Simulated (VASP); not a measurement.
The cell holds one Al (fcc) (111) slab, with vacuum along c, ions free to move until forces fall under 0.03 eV/Å, no reconstruction beyond this cell, dipole correction on.

Data:

```
CELL_PARAMETERS angstrom
      2.85372     0.00000     0.00000
     -1.42686     2.47139     0.00000
      0.00000     0.00000    28.92759
ATOMIC_POSITIONS crystal
  Al 0.33333 0.66667 0.29855
  Al 0.00000 0.00000 0.37928
  Al 0.66667 0.33333 0.45957
  Al 0.33333 0.66667 0.54043
  Al 0.00000 0.00000 0.62072
  Al 0.66667 0.33333 0.70145
```

Computed with PBE GGA, VASP's PBE PAW potentials (set 64) (plane waves; VASP). Run with 400 eV cut-off, 11×11×1 Γ-centred mesh, first-order Methfessel-Paxton smearing of 0.10 eV, potentials Al.

Slab and bulk use different k-meshes, so the surface energy is good to a few per cent at best.

The surface energy is 52 meV/Å² and the work function is 4.08 eV. The band gap (on the k-mesh) is none (metal, semimetal or under 0.01 eV).

Measured: work function 4.32 eV (computed value off by -0.24 eV), as given by Richard Tran et al., Surface Science (2019), arXiv:1902.07811.

The cell is a thin slab with vacuum, built from Al (fcc): (111) face.
